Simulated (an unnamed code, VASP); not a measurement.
**CaS (Oldhamite): VASP beside the unnamed code**

One calculation is typed for both programs; each brings its own data sets. How far apart do they land? The cell is taken from a series of runs on this material, whose earlier steps may have relaxed, scaled, displaced or heated it; both programs get it as it stands.

Main program and level: unnamed code; plane waves, with VASP 6.6.1 beside it; BLYP with D3(BJ).

### Step 1. Starting point

The structure is cubic, space group Fm-3m (No. 225). Conventional cell: a = 5.690 Å, b = 5.690 Å, c = 5.690 Å, α = 90.00°, β = 90.00°, γ = 90.00°. Nearest to Ca lie 6 S at 2.85 Å. Nearest to S lie 6 Ca at 2.85 Å. Farther neighbours and most contacts between anions are not listed.

### Step 2. VASP: relaxation of cell and atoms, BLYP with D3(BJ)

The relaxed volume is the usual yardstick between codes: in a stiff, nearly cubic crystal its relative difference is about their pressure difference at one cell divided by the bulk modulus.

Lines of VASP's logs that name or quote its potential files are left out.

INCAR reads:

```
AGGAC = 1.0
AGGAX = 1.0
ALDAC = 0.0
ALDAX = 1.0
ALGO = Normal
EDIFF = 1E-6
EDIFFG = -0.005
ENCUT = 600
GGA = B5
IBRION = 2
ISIF = 3
ISMEAR = 0
IVDW = 12
LASPH = T
LCHARG = F
LREAL = F
LWAVE = F
NELM = 60
NSW = 80
PREC = Accurate
SIGMA = 0.02
VDW_A1 = 0.4298
VDW_A2 = 4.2359
VDW_S6 = 1.0
VDW_S8 = 2.6996
```

POSCAR reads:

```
CaS
1.0
    0.0000000000      2.8451500000      2.8451500000
    2.8451500000      0.0000000000      2.8451500000
    2.8451500000      2.8451500000      0.0000000000
Ca S
1 1
Direct
    0.0000000000      0.0000000000      0.0000000000
    0.5000000000      0.5000000000      0.5000000000
```

KPOINTS reads:

```
k-points
0
Gamma
  8 8 8
```

Potentials, in the order of the species: Ca_sv and S (PBE family, release 64).

Run with:

```sh
$ mpirun -np 1 vasp_std > vasp.out
```

Numbers of over 12 decimals in the logs are rounded to 6 here.

Output:

```text
[banner, memory and clock lines left out]
POSCAR found type information on POSCAR CaS
 POSCAR found :  2 types and       2 ions
|                                                                             |
|                                                                             |
|     You enforced a specific xc type in the INCAR file but a different       |
|     [... a line on the potential file left out ...]
|     I HOPE YOU KNOW WHAT YOU ARE DOING!                                     |
|                                                                             |

 LDA part: xc-table for (Slater(with rela. corr.)+VWN5), standard interpolation
 POSCAR, INCAR and KPOINTS ok, starting setup
 FFT: planning ... GRIDC
 FFT: planning ... GRID_SOFT
 FFT: planning ... GRID
 WAVECAR not read
 entering main loop
N       E                     dE             d eps       ncg     rms          rms(c)
DAV:   1     0.122232136515E+03    0.12223E+03   -0.85145E+03   696   0.139E+03
DAV:   2    -0.314616927524E+01   -0.12538E+03   -0.11976E+03   768   0.307E+02
DAV:   3    -0.950173065447E+01   -0.63556E+01   -0.63058E+01   916   0.643E+01
DAV:   4    -0.985838425137E+01   -0.35665E+00   -0.35624E+00  1236   0.136E+01
DAV:   5    -0.986119943462E+01   -0.28152E-02   -0.28149E-02   888   0.122E+00    0.491E+00
DAV:   6    -0.948492140747E+01    0.37628E+00   -0.10282E+00   848   0.487E+00    0.347E+00
DAV:   7    -0.947563005439E+01    0.92914E-02   -0.20707E-01  1108   0.266E+00    0.222E+00
DAV:   8    -0.948122893508E+01   -0.55989E-02   -0.29065E-02   844   0.163E+00    0.207E-01
DAV:   9    -0.948067961965E+01    0.54932E-03   -0.42973E-03   884   0.521E-01    0.108E-01
DAV:  10    -0.948086933341E+01   -0.18971E-03   -0.75402E-04  1100   0.230E-01    0.471E-02
DAV:  11    -0.948088964265E+01   -0.20309E-04   -0.60325E-05   888   0.877E-02    0.991E-03
DAV:  12    -0.948089445629E+01   -0.48136E-05   -0.10800E-05   864   0.332E-02    0.562E-03
DAV:  13    -0.948089464226E+01   -0.18596E-06   -0.78829E-07   688   0.963E-03
   1 F= -.11017498E+02 E0= -.11017498E+02  d E =-.110175E+02
       N       E                     dE             d eps       ncg     rms          rms(c)
DAV:   1    -0.963246866521E+01   -0.15157E+00   -0.61117E+00   736   0.264E+01    0.339E+00
DAV:   2    -0.945888470030E+01    0.17358E+00   -0.44215E-01   768   0.710E+00    0.138E+00
DAV:   3    -0.941086948357E+01    0.48015E-01   -0.20039E-01  1240   0.414E+00    0.693E-01
DAV:   4    -0.941282170249E+01   -0.19522E-02   -0.39069E-03   900   0.729E-01    0.391E-01
DAV:   5    -0.941454436457E+01   -0.17227E-02   -0.78382E-03  1128   0.304E-01    0.748E-02
DAV:   6    -0.941446395227E+01    0.80412E-04   -0.11071E-04   872   0.843E-02    0.523E-02
DAV:   7    -0.941442527634E+01    0.38676E-04   -0.19414E-04  1108   0.787E-02    0.280E-02
DAV:   8    -0.941442220373E+01    0.30726E-05   -0.77531E-06   864   0.222E-02    0.200E-02
DAV:   9    -0.941442115323E+01    0.10505E-05   -0.68746E-06  1144   0.226E-02    0.281E-03
DAV:  10    -0.941442101320E+01    0.14003E-06   -0.16471E-07   488   0.386E-03
   2 F= -.11030086E+02 E0= -.11030086E+02  d E =-.125885E-01
       N       E                     dE             d eps       ncg     rms          rms(c)
DAV:   1    -0.943940956777E+01   -0.24988E-01   -0.23847E-01   736   0.534E+00    0.623E-01
DAV:   2    -0.943313777834E+01    0.62718E-02   -0.17736E-02   808   0.136E+00    0.281E-01
DAV:   3    -0.943114827046E+01    0.19895E-02   -0.84448E-03  1196   0.856E-01    0.122E-01
DAV:   4    -0.943121054163E+01   -0.62271E-04   -0.18017E-04   864   0.162E-01    0.754E-02
DAV:   5    -0.943127034114E+01   -0.59800E-04   -0.31400E-04  1136   0.647E-02    0.161E-02
DAV:   6    -0.943126954164E+01    0.79950E-06   -0.10557E-05  1224   0.189E-02    0.671E-03
DAV:   7    -0.943127003420E+01   -0.49256E-06   -0.17940E-06   936   0.792E-03
   3 F= -.11030944E+02 E0= -.11030944E+02  d E =-.134467E-01
[... lines that VASP prints between these steps are left out, but for these:]
 reached required accuracy - stopping structural energy minimisation
```

From OUTCAR (step 2):

```text
 ion  position               nearest neighbor table
   1  0.000  0.000  0.000-   2 2.85   2 2.85   2 2.85   2 2.85   2 2.85   2 2.85
   2  0.500  0.500  0.500-   1 2.85   1 2.85   1 2.85   1 2.85   1 2.85   1 2.85

----------------------------------------------------------------------------------------

  volume of cell :      46.0623

  direct lattice vectors                    reciprocal lattice vectors
     0.000000000  2.845150000  2.845150000    -0.175737659  0.175737659  0.175737659
     2.845150000  0.000000000  2.845150000     0.175737659 -0.175737659  0.175737659
     2.845150000  2.845150000  0.000000000     0.175737659  0.175737659 -0.175737659

 Following reciprocal coordinates:
            Coordinates               Weight
  0.000000  0.000000  0.000000      1.000000
  0.125000  0.000000  0.000000      8.000000
  0.250000  0.000000  0.000000      8.000000
  0.375000  0.000000  0.000000      8.000000
  0.500000  0.000000  0.000000      4.000000
  0.125000  0.125000  0.000000      6.000000
  0.250000  0.125000  0.000000     24.000000
  0.375000  0.125000  0.000000     24.000000
  0.500000  0.125000  0.000000     24.000000
 -0.375000  0.125000  0.000000     24.000000
 -0.250000  0.125000  0.000000     24.000000
 -0.125000  0.125000  0.000000     12.000000
  0.250000  0.250000  0.000000      6.000000
  0.375000  0.250000  0.000000     24.000000
  0.500000  0.250000  0.000000     24.000000
[...]
2     -16.9438      2.00000
      3     -16.7933      2.00000
      4     -16.7850      2.00000
      5      -7.1676      2.00000
      6       0.4702      2.00000
      7       2.0564      2.00000
      8       2.2329      2.00000
      9       8.3993      0.00000
     10       9.5507      0.00000
     11       9.6658      0.00000
     12      10.0200      0.00000

 k-point    10 :      -0.3750    0.1250    0.0000
  band No.  band energies     occupation
      1     -35.6630      2.00000
      2     -16.9356      2.00000
      3     -16.7978      2.00000
      4     -16.7790      2.00000
      5      -7.2033      2.00000
      6       0.5557      2.00000
      7       2.1405      2.00000
      8       2.2090      2.00000
      9       8.5402      0.00000
     10       9.1823      0.00000
     11       9.5020      0.00000
     12      10.1382      0.00000

 k-point    11 :      -0.2500    0.1250    0.0000
  band No.  band energies     occupation
      1     -35.6670      2.00000
      2     -16.8869      2.00000
      3     -16.7939      2.00000
      4     -16.7710      2.00000
      5      -7.4431      2.00000
      6       1.1639      2.00000
      7       2.4287      2.00000
      8       2.4943      2.00000
      9       8.0093      0.00000
     10       8.4443      0.00000
     11       9.1079      0.00000
     12       9.2795      0.00000

 k-point    12 :      -0.1250    0.1250    0.0000
  band No.  band energies     occupation
      1     -35.6720      2.00000
      2     -16.8278      2.00000
      3     -16.7811      2.00000
      4     -16.7657      2.00000
      5      -7.7266      2.00000
      6       2.0399      2.00000
      7       2.8164      2.00000
      8       2.9629      2.00000
      9       7.7370      0.00000
     10       7.9078      0.00000
     11       8.3907      0.00000
     12       8.4114      0.00000

 [... further k-points ...]

------------------------ aborting loop because EDIFF is reached ----------------------------------------

 Edisp (eV)   -1.59967

 E8    (eV) :    -1.1824

  FORCE on cell =-STRESS in cart. coord.  units (eV):
  Direction    XX          YY          ZZ          XY          YZ          ZX
  --------------------------------------------------------------------------------------
  augment     9.87259     9.87259     9.87259    -0.00000    -0.00000    -0.00000
  -------------------------------------------------------------------------------------
  Total      -0.00399    -0.00399    -0.00399     0.00000     0.00000     0.00000
  in kB      -0.14451    -0.14451    -0.14451     0.00000     0.00000     0.00000
  external pressure =       -0.14 kB  Pullay stress =        0.00 kB

 VOLUME and BASIS-vectors are now :
 -----------------------------------------------------------------------------
  energy-cutoff  :      600.00
  volume of cell :       44.28
      direct lattice vectors                 reciprocal lattice vectors
     0.000000000  2.807949993  2.807949993    -0.178065849  0.178065849  0.178065849
     2.807949993  0.000000000  2.807949993     0.178065849 -0.178065849  0.178065849
     2.807949993  2.807949993  0.000000000     0.178065849  0.178065849 -0.178065849

 POSITION                                       TOTAL-FORCE (eV/Angst)
 -----------------------------------------------------------------------------------
      0.00000      0.00000      0.00000         0.000000      0.000000      0.000000
      2.80795      2.80795      2.80795         0.000000     -0.000000     -0.000000
 -----------------------------------------------------------------------------------
    total drift:                                0.000000     -0.000000     -0.000000

  FREE ENERGIE OF THE ION-ELECTRON SYSTEM (eV)
  ---------------------------------------------------
  free  energy   TOTEN  =       -11.0309443974 eV

  energy  without entropy=      -11.0309443974  energy(sigma->0) =      -11.03094440

 reached required accuracy - stopping structural energy minimisation

[... 12 further parts left out ...]
```

CONTCAR:

```
CaS
   1.00000000000000
     0.0000000000000000    2.8079499934154395    2.8079499934154395
     2.8079499934154395    0.0000000000000000    2.8079499934154395
     2.8079499934154395    2.8079499934154395    0.0000000000000000
  Ca              S
     1     1
Direct
     0.0000000000000000    0.0000000000000000    0.0000000000000000
     0.5000000000000000    0.5000000000000000    0.5000000000000000
```

### Step 3. The unnamed code: relaxation of cell and atoms, BLYP with D3(BJ)

The unnamed code runs on its default PAW (the set named soft_2) files.

The same cell, functional (in two slightly different forms), mesh and smearing now go to the unnamed code, which takes its cutoff from its data sets.

input.yaml reads:

```yaml
crystal:
  lattice:
    - [0.0, 2.84515, 2.84515]
    - [2.84515, 0.0, 2.84515]
    - [2.84515, 2.84515, 0.0]
  atoms:
    - { symbol: Ca, position: [0.0, 0.0, 0.0] }
    - { symbol: S, position: [0.5, 0.5, 0.5] }
kpoints:
  mp_grid: { grid: [8, 8, 8] }
hamiltonian:
  xc: blyp
  dispersion: d3bj
scf:
  occupations: { method: gaussian, width: 0.02 }
output:
  forces: true
  stress: true
  eigenvalues: true
  write_density: true
  write_potential: true
  elf: true
  volumetric_format: npy
relax:
  adjacent_minimum: "off"
  f_tol: 0.005
  max_steps: 60
  cell: { stress_tol: 0.03 }
```

Run with:

```sh
$ dft run input.yaml --threads 4 --pin off --max-ram 8192MiB --backend cpu --events-out ev --progress --plain --runs-dir out
```

Output:

```text
Engine: dft, x86_64-unknown-linux-gnu
Pseudopotentials: kind: paw
Pseudopotential: Ca, paw, valence charge 10, recommended cutoff 420 eV (normal), Ca.paw
Pseudopotential: S, paw, valence charge 6, recommended cutoff 420 eV (normal), S.paw
Functional definition: BLYP
  parameter beta = 0.0042
  parameter a = 0.04918
  parameter b = 0.132
  parameter c = 0.2533
  parameter d = 0.349
  exchange = b88_x(beta = beta)
  correlation = lyp_c(a = a, b = b, c = c, d = d)
Crystal: 2 atoms, lattice volume = 46.062 Å³
Basis set: ecut = 420 eV, 893 PW (Γ), exchange–correlation on 54×54×54 points (8 copies of the dense FFT grid, shifted against one another)
Bands: 12, of which v1, the nominal top of the filled ones, is band 8 counted from 1 (7 counted from 0)
Symmetry: 48 space group operations
Space group: Fm-3m (ITA 225), of the structure as read, at distance tolerance 3.6e-5 Å
k-points: 29 of 512
Non-local potential: Ca, projectors of the file, l = 0: 3, l = 1: 2, l = 2: 2
Non-local potential: S, projectors of the file, l = 0: 2, l = 1: 2, l = 2: 2
PAW form: soft (Blöchl's): semilocal exchange-correlation on the pseudo side does not see the compensation charge
PAW frozen core: Ca, regenerated for the run's functional, and the local potential with it (the file was generated under x = pbe(κ = 0.804, μ = 0.219515), c = pbe(β = 0.066725))
PAW frozen core: S, regenerated for the run's functional, and the local potential with it (the file was generated under x = pbe(κ = 0.804, μ = 0.219515), c = pbe(β = 0.066725))
PAW one-centre angular grid: Ca, 110 points (default); XC on 64 Gauss nodes
PAW one-centre angular grid: S, 110 points (default); XC on 64 Gauss nodes
Initial density: superposition of atomic densities (neutral atoms: chi_scale 0, normalization atom), corrected by the library's trained network
Initial wavefunctions: pseudopotential atomic-orbital guess
Functional: x = b88, c = lyp
SCF iter   1: F=—  HF=-2735.381510 eV  |F-HF|=—  |Δ(HF+E_count)|=         —  Δρ=7.16e-3  dr2=3.34e-2  ethr=1.77e-3  ⟨swp⟩=7.5  Hψ=2514  notcnv=0
preconditioner: auto → none  [insulator: Δε(μ)=2.587 eV  Ē_g=16.380 eV  σ=0.020 eV  W_gap=1.00  n_scr=14 (ndim 8)  ℏωp=20.5 eV  f_vac=0.000  D(μ)=0.00/eV (n_scr^D=0)  ε∞_Penn≈2.6]
SCF iter   2: F=—  HF=-2735.372259 eV  |F-HF|=—  |Δ(HF+E_count)|=   9.25e-3  Δρ=2.20e-3  dr2=3.36e-3  ethr=2.09e-4  ⟨swp⟩=2.0  Hψ=801  notcnv=0
SCF iter   3: F=—  HF=-2735.371204 eV  |F-HF|=—  |Δ(HF+E_count)|=   1.06e-3  Δρ=7.63e-4  dr2=1.56e-4  ethr=2.10e-5  ⟨swp⟩=2.4  Hψ=608  notcnv=0
SCF iter   4: F=—  HF=-2735.371256 eV  |F-HF|=—  |Δ(HF+E_count)|=   5.26e-5  Δρ=2.27e-4  dr2=1.13e-5  ethr=9.77e-7  ⟨swp⟩=2.1  Hψ=656  notcnv=0
SCF iter   5: F=—  HF=-2735.371303 eV  |F-HF|=—  |Δ(HF+E_count)|=   4.72e-5  Δρ=4.31e-5  dr2=1.01e-6  ethr=7.07e-8  ⟨swp⟩=2.2  Hψ=550  notcnv=0
SCF iter   6: F=-2735.371303 eV  HF=-2735.371303 eV  |F-HF|=2.74e-9  |Δ(HF+E_count)|=   3.61e-7  Δρ=3.14e-6  dr2=3.81e-9  ethr=6.25e-10  ⟨swp⟩=9.4  Hψ=2514  notcnv=0
SCF 1 converged in 6 iterations: F = -2735.371303 eV  dr2 = 3.81e-9
  greatest PAW one-centre occupation: 0.996 electrons in one spin orbital (limit 2), on the Ca atom at site 0 (counted from 0), in its partial waves of l = 0
relax step   1: F+E_penalty+E_count = -2735.37130305 eV  Δ(F+E_penalty+E_count) = +0.000e0 eV  max|allowed force component| = 4.273e-30 eV/Å  Δτ_max = 0.0000 Å  P = -2.540 GPa  Ω = 46.062 Å³  (6 SCF iters, dr2 threshold 1.00e-7 eV, accepted)
[...]
relax step   2: F+E_penalty+E_count = -2735.38205696 eV  Δ(F+E_penalty+E_count) = -1.075e-2 eV  max|allowed force component| = 9.335e-30 eV/Å  Δτ_max = 0.0000 Å  P = +1.655 GPa  Ω = 43.051 Å³  energy of the carried Pulay correction = +1.321e-4 eV  (5 SCF iters, dr2 threshold 2.00e-7 eV, accepted)
[...]
relax step   3: F+E_penalty+E_count = -2735.38736863 eV  Δ(F+E_penalty+E_count) = -5.312e-3 eV  max|allowed force component| = 2.268e-30 eV/Å  Δτ_max = 0.0000 Å  P = -0.108 GPa  Ω = 44.190 Å³  energy of the carried Pulay correction = +8.105e-5 eV  (5 SCF iters, dr2 threshold 2.00e-7 eV, accepted)
[...]
relax step   4: F+E_penalty+E_count = -2735.38739690 eV  Δ(F+E_penalty+E_count) = -2.827e-5 eV  max|allowed force component| = 1.997e-30 eV/Å  Δτ_max = 0.0000 Å  P = -0.004 GPa  Ω = 44.119 Å³  energy of the carried Pulay correction = +8.422e-5 eV  (4 SCF iters, dr2 threshold 2.93e-8 eV, accepted)
[...]
relax step   5: F+E_penalty+E_count = -2735.38731292 eV  Δ(F+E_penalty+E_count) = +8.398e-5 eV  max|allowed force component| = 1.972e-30 eV/Å  Δτ_max = 0.0000 Å  P = -0.004 GPa  Ω = 44.119 Å³  stress off target by 3.91e-3 GPa  SCF on the basis re-selected at this cell (its energy is not comparable with the rows above)  (6 SCF iters)
basis re-selected at this cell: Δ(F+E_penalty+E_count) = +8.398e-5 eV, ΔP = +0.000 GPa vs the last step (what re-selecting the basis moved, of the pressure what is left beyond the Pulay correction that the steps carried, after the strain that the cell walked since its last selection, with what the two solves' SCF thresholds leave and, on support functions, any second-order correction that the steps lacked; it is no m [...]
SCF converged after 6 iterations
Free energy (F): -2735.387313 eV
Harris-Foulkes:  -2735.387313 eV  (|F-HF|=4.55e-12)
Internal energy: -2735.387313 eV  (E = F + TS)
E sigma→0 (E₀):  -2735.387313 eV
Fermi energy:    8.014280 eV
--- Per-component energies (eV) ---
  E_band       = -121.219791
  E_kinetic    = 389.483728
  E_local      = -807.650560  (includes V_loc(G=0)·N_el)
  E_nonlocal   = 93.443023
  E_hartree    = 265.739721
  E_xc         = -234.591032
  E_vxc        = -257.725249  (∫ρ·V_xc dr)
  E_paw        = -1472.015493  (= ΣΔE_a)
  E_vpaw       = -70.250190  (= ΣTr[D̂ρ^β])
  E_aug_tail   = -0.000005  (compensation charges beyond the density's cutoff)
  E_ewald      = -968.226451
  E_disp       = -1.605792  (pairwise vdW)
  E_core_change = 0.035547  (= ΣΔE_core)
  E_smearing   = -0.000000  (= −TS)
  E_closure    = -0.000000  (closes the sum)
  Σ components = -2735.387313   (vs F -2735.387313, Δ=0.00e0)
--- Forces (eV/Å), atoms counted from 1 ---
  atom   1  Ca    -0.00000000     0.00000000     0.00000000
  atom   2  S      0.00000000     0.00000000    -0.00000000
  max |Σ_I F_I| component: 3.25e-30 eV/Å
--- Stress (GPa, compression-positive) ---
       -0.003908      -0.000000      -0.000000
       -0.000000      -0.003908      -0.000000
       -0.000000      -0.000000      -0.003908
  P = ⅓ Tr σ = -0.0039 GPa (-0.039 kbar)
--- Band table (eV; the first three rows and the last of 29) ---
  k-point 0: bands = [... 4 lower, -4.6180, 6.8360, 6.8360, 6.8360, 10.9560, 10.9560, 10.9560, 11.4781]
  k-point 1: bands = [... 4 lower, -4.5011, 6.1739, 6.5899, 6.5899, 11.0285, 11.1900, 11.1900, 11.9671]
  k-point 2: bands = [... 4 lower, -4.2044, 4.9845, 6.1121, 6.1121, 11.2260, 11.7825, 11.7825, 13.0454]
  k-point 28: bands = [... 4 lower, -3.8370, 5.0405, 5.0405, 5.2188, 11.7047, 11.7047, 12.8995, 13.2993]
--- Relaxed structure (4 steps of the walk, 4 accepted, 1 SCFs on fresh bases) ---
  F+E_penalty+E_count = -2735.38731292 eV   max|allowed force component| = 1.972e-30 eV/Å   (the final SCF, on the basis selected at the relaxed cell)
  cell:  # Å, volume = 44.1187 Å³
    - [0, 2.804557, 2.804557]
    - [2.804557, 0, 2.804557]
    - [2.804557, 2.804557, 0]
  atoms:
    - { symbol: Ca, position: [0, 0, 0] }
    - { symbol: S, position: [0.5, 0.5, 0.5] }
```

The job ended after 1.5 s (4 threads of Intel Xeon Platinum 8488C (Sapphire Rapids), shared host; peak memory 0.36 GiB).

### Step 4. Side by side

Known differences besides the potentials themselves: the cutoff is 420 eV in the unnamed code and 600 eV in VASP; the unnamed code makes its cores anew for this functional, VASP keeps those of its PBE data sets; VASP's log shows a relativistic correction to its local exchange, the unnamed code's none; the unnamed code adds a Pulay correction to the stress that steers its cell, VASP none. Total energies have different zeros and are not compared.

The two programs side by side:

| quantity | unnamed code | VASP | difference |
| --- | --- | --- | --- |
| volume (Å³) | 44.12 | 44.28 | -0.36 % |
| edge a after relaxation, in the typed setting (Å) | 3.966 | 3.971 | -0.12 % |

### Step 5. Results

- difference in volume (relaxation of cell and atoms, BLYP with D3(BJ)): -0.36 %

What this shows: The difference in volume is -0.36 % (relaxation of cell and atoms, BLYP with D3(BJ)), within the 1.2 % picked in this series as the mark of a large difference, as far as the stopping tolerances let one tell. How closely two codes agree says nothing of how well the functional describes the real material.

[Lines on the potential files, build, host, timing and source positions are cut from VASP's logs without a mark.]

[Logs are printed without paths, hosts, clocks, repeated set-up lines and the standing remarks that a program may print on its own settings, such as how far it seeks lower states.]

[Hosts, paths, dates, database ids (printed as entryN), source tags and the programs' standing remarks are cut or masked in the printed files.]

[VASP runs that did not converge can be left out without a line of their own.]
